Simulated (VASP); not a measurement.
# AlNi₃: energy at fixed spin moment, by functional and volume against the source cell

AlNi₃, Pm-3m (no. 221), 4 atoms in the cell.

| Functional | Volume against the source cell | Cell | Moment at the minimum, by a parabola in the squared moment through the lowest point and its neighbours (muB per cell) | Energy there by the same parabola, against the smallest moment (meV/atom) | Moment left free (muB per cell) | Time (s) |
|---|---|---|---|---|---|---|
| PBE | 0.94 | volume scaled by 0.94 | 0.63 | -2.3 | 0.69 | 531 |
| PBE | 1 | as given | 0.69 | -3.5 | 0.72 | 538 |
| PBEsol | 1 | as given | 0.65 | -2.5 | 0.71 | 570 |
| PBEsol | 1.03 | volume scaled by 1.03 | 0.68 | -3.1 | 0.72 | 1003 |

Limits: Only the total moment is fixed, so points can lie on different arrangements of the site moments.

## Input of the first row

INCAR.step1:
```
SYSTEM = AlNi3
PREC     = Accurate       ! precision mode
ENCUT    = 450            ! plane-wave cutoff, eV
EDIFF    = 1E-7           ! SCF threshold, eV
NELM     = 200            ! most SCF steps
ALGO     = Normal         ! electronic algorithm
ISMEAR   = 1              ! smearing method
SIGMA    = 0.1            ! smearing width, eV
LREAL    = .False.        ! projectors in reciprocal space
LASPH    = .True.         ! aspherical terms in the spheres
LMAXMIX  = 4              ! l up to which the mixer works
LORBIT   = 11             ! projections on sites
LWAVE    = .False.        ! write WAVECAR
LCHARG   = .False.        ! write CHGCAR
GGA      = PE             ! functional
ISPIN    = 2              ! spin polarisation
ISIF     = 2              ! what is computed and relaxed
NUPDOWN  = 0.0            ! fixed moment
MAGMOM   = 0 0 0 0        ! initial moments
```

INCAR.step2, as INCAR.step1 but for:
```
- NUPDOWN = 0.0
- MAGMOM = 0 0 0 0
+ NUPDOWN = 0.49
+ MAGMOM = 0.1625 0.1625 0.1625 0
```

INCAR.step3 to INCAR.step9 change the same tags again: MAGMOM = 0.325 0.325 0.325 0, 0.4875 0.4875 0.4875 0, 0.65 0.65 0.65 0, 0.8125 0.8125 0.8125 0, 0.975 0.975 0.975 0, 1.1375 1.1375 1.1375 0, 1.3 1.3 1.3 0; NUPDOWN = 0.98, 1.46, 1.95, 2.44, 2.92, 3.41, 3.9.

INCAR.step10, as INCAR.step9 but for:
```
- NUPDOWN = 3.9
```

KPOINTS:
```
k-points
0
Gamma
  12 12 12
```

POSCAR:
```
AlNi3
1.0
    3.4511354705      0.0000000000      0.0000000000
    0.0000000000      3.4511354705      0.0000000000
    0.0000000000      0.0000000000      3.4511354705
Ni Al
3 1
Direct
    0.5000000000      0.5000000000      0.0000000000
    0.5000000000      0.0000000000      0.5000000000
    0.0000000000      0.5000000000      0.5000000000
    0.0000000000      0.0000000000      0.0000000000
```

Commands (each step's output is kept before the next begins):
```
cat potpaw_PBE.64/Ni/POTCAR potpaw_PBE.64/Al/POTCAR > POTCAR
cp INCAR.step1 INCAR
mpirun -np 4 vasp_std > vasp.out
rm WAVECAR CHG
cp INCAR.step2 INCAR
mpirun -np 4 vasp_std > vasp.out
rm WAVECAR CHG
cp INCAR.step3 INCAR
mpirun -np 4 vasp_std > vasp.out
rm WAVECAR CHG
cp INCAR.step4 INCAR
mpirun -np 4 vasp_std > vasp.out
rm WAVECAR CHG
cp INCAR.step5 INCAR
mpirun -np 4 vasp_std > vasp.out
rm WAVECAR CHG
cp INCAR.step6 INCAR
mpirun -np 4 vasp_std > vasp.out
rm WAVECAR CHG
cp INCAR.step7 INCAR
mpirun -np 4 vasp_std > vasp.out
rm WAVECAR CHG
cp INCAR.step8 INCAR
mpirun -np 4 vasp_std > vasp.out
rm WAVECAR CHG
cp INCAR.step9 INCAR
mpirun -np 4 vasp_std > vasp.out
rm WAVECAR CHG
cp INCAR.step10 INCAR
mpirun -np 4 vasp_std > vasp.out
```

VASP 6.6.1 took 531 s on 4 cores (Intel Xeon Platinum 8259CL @ 2.50GHz (Skylake/Cascade Lake)), a shared host.
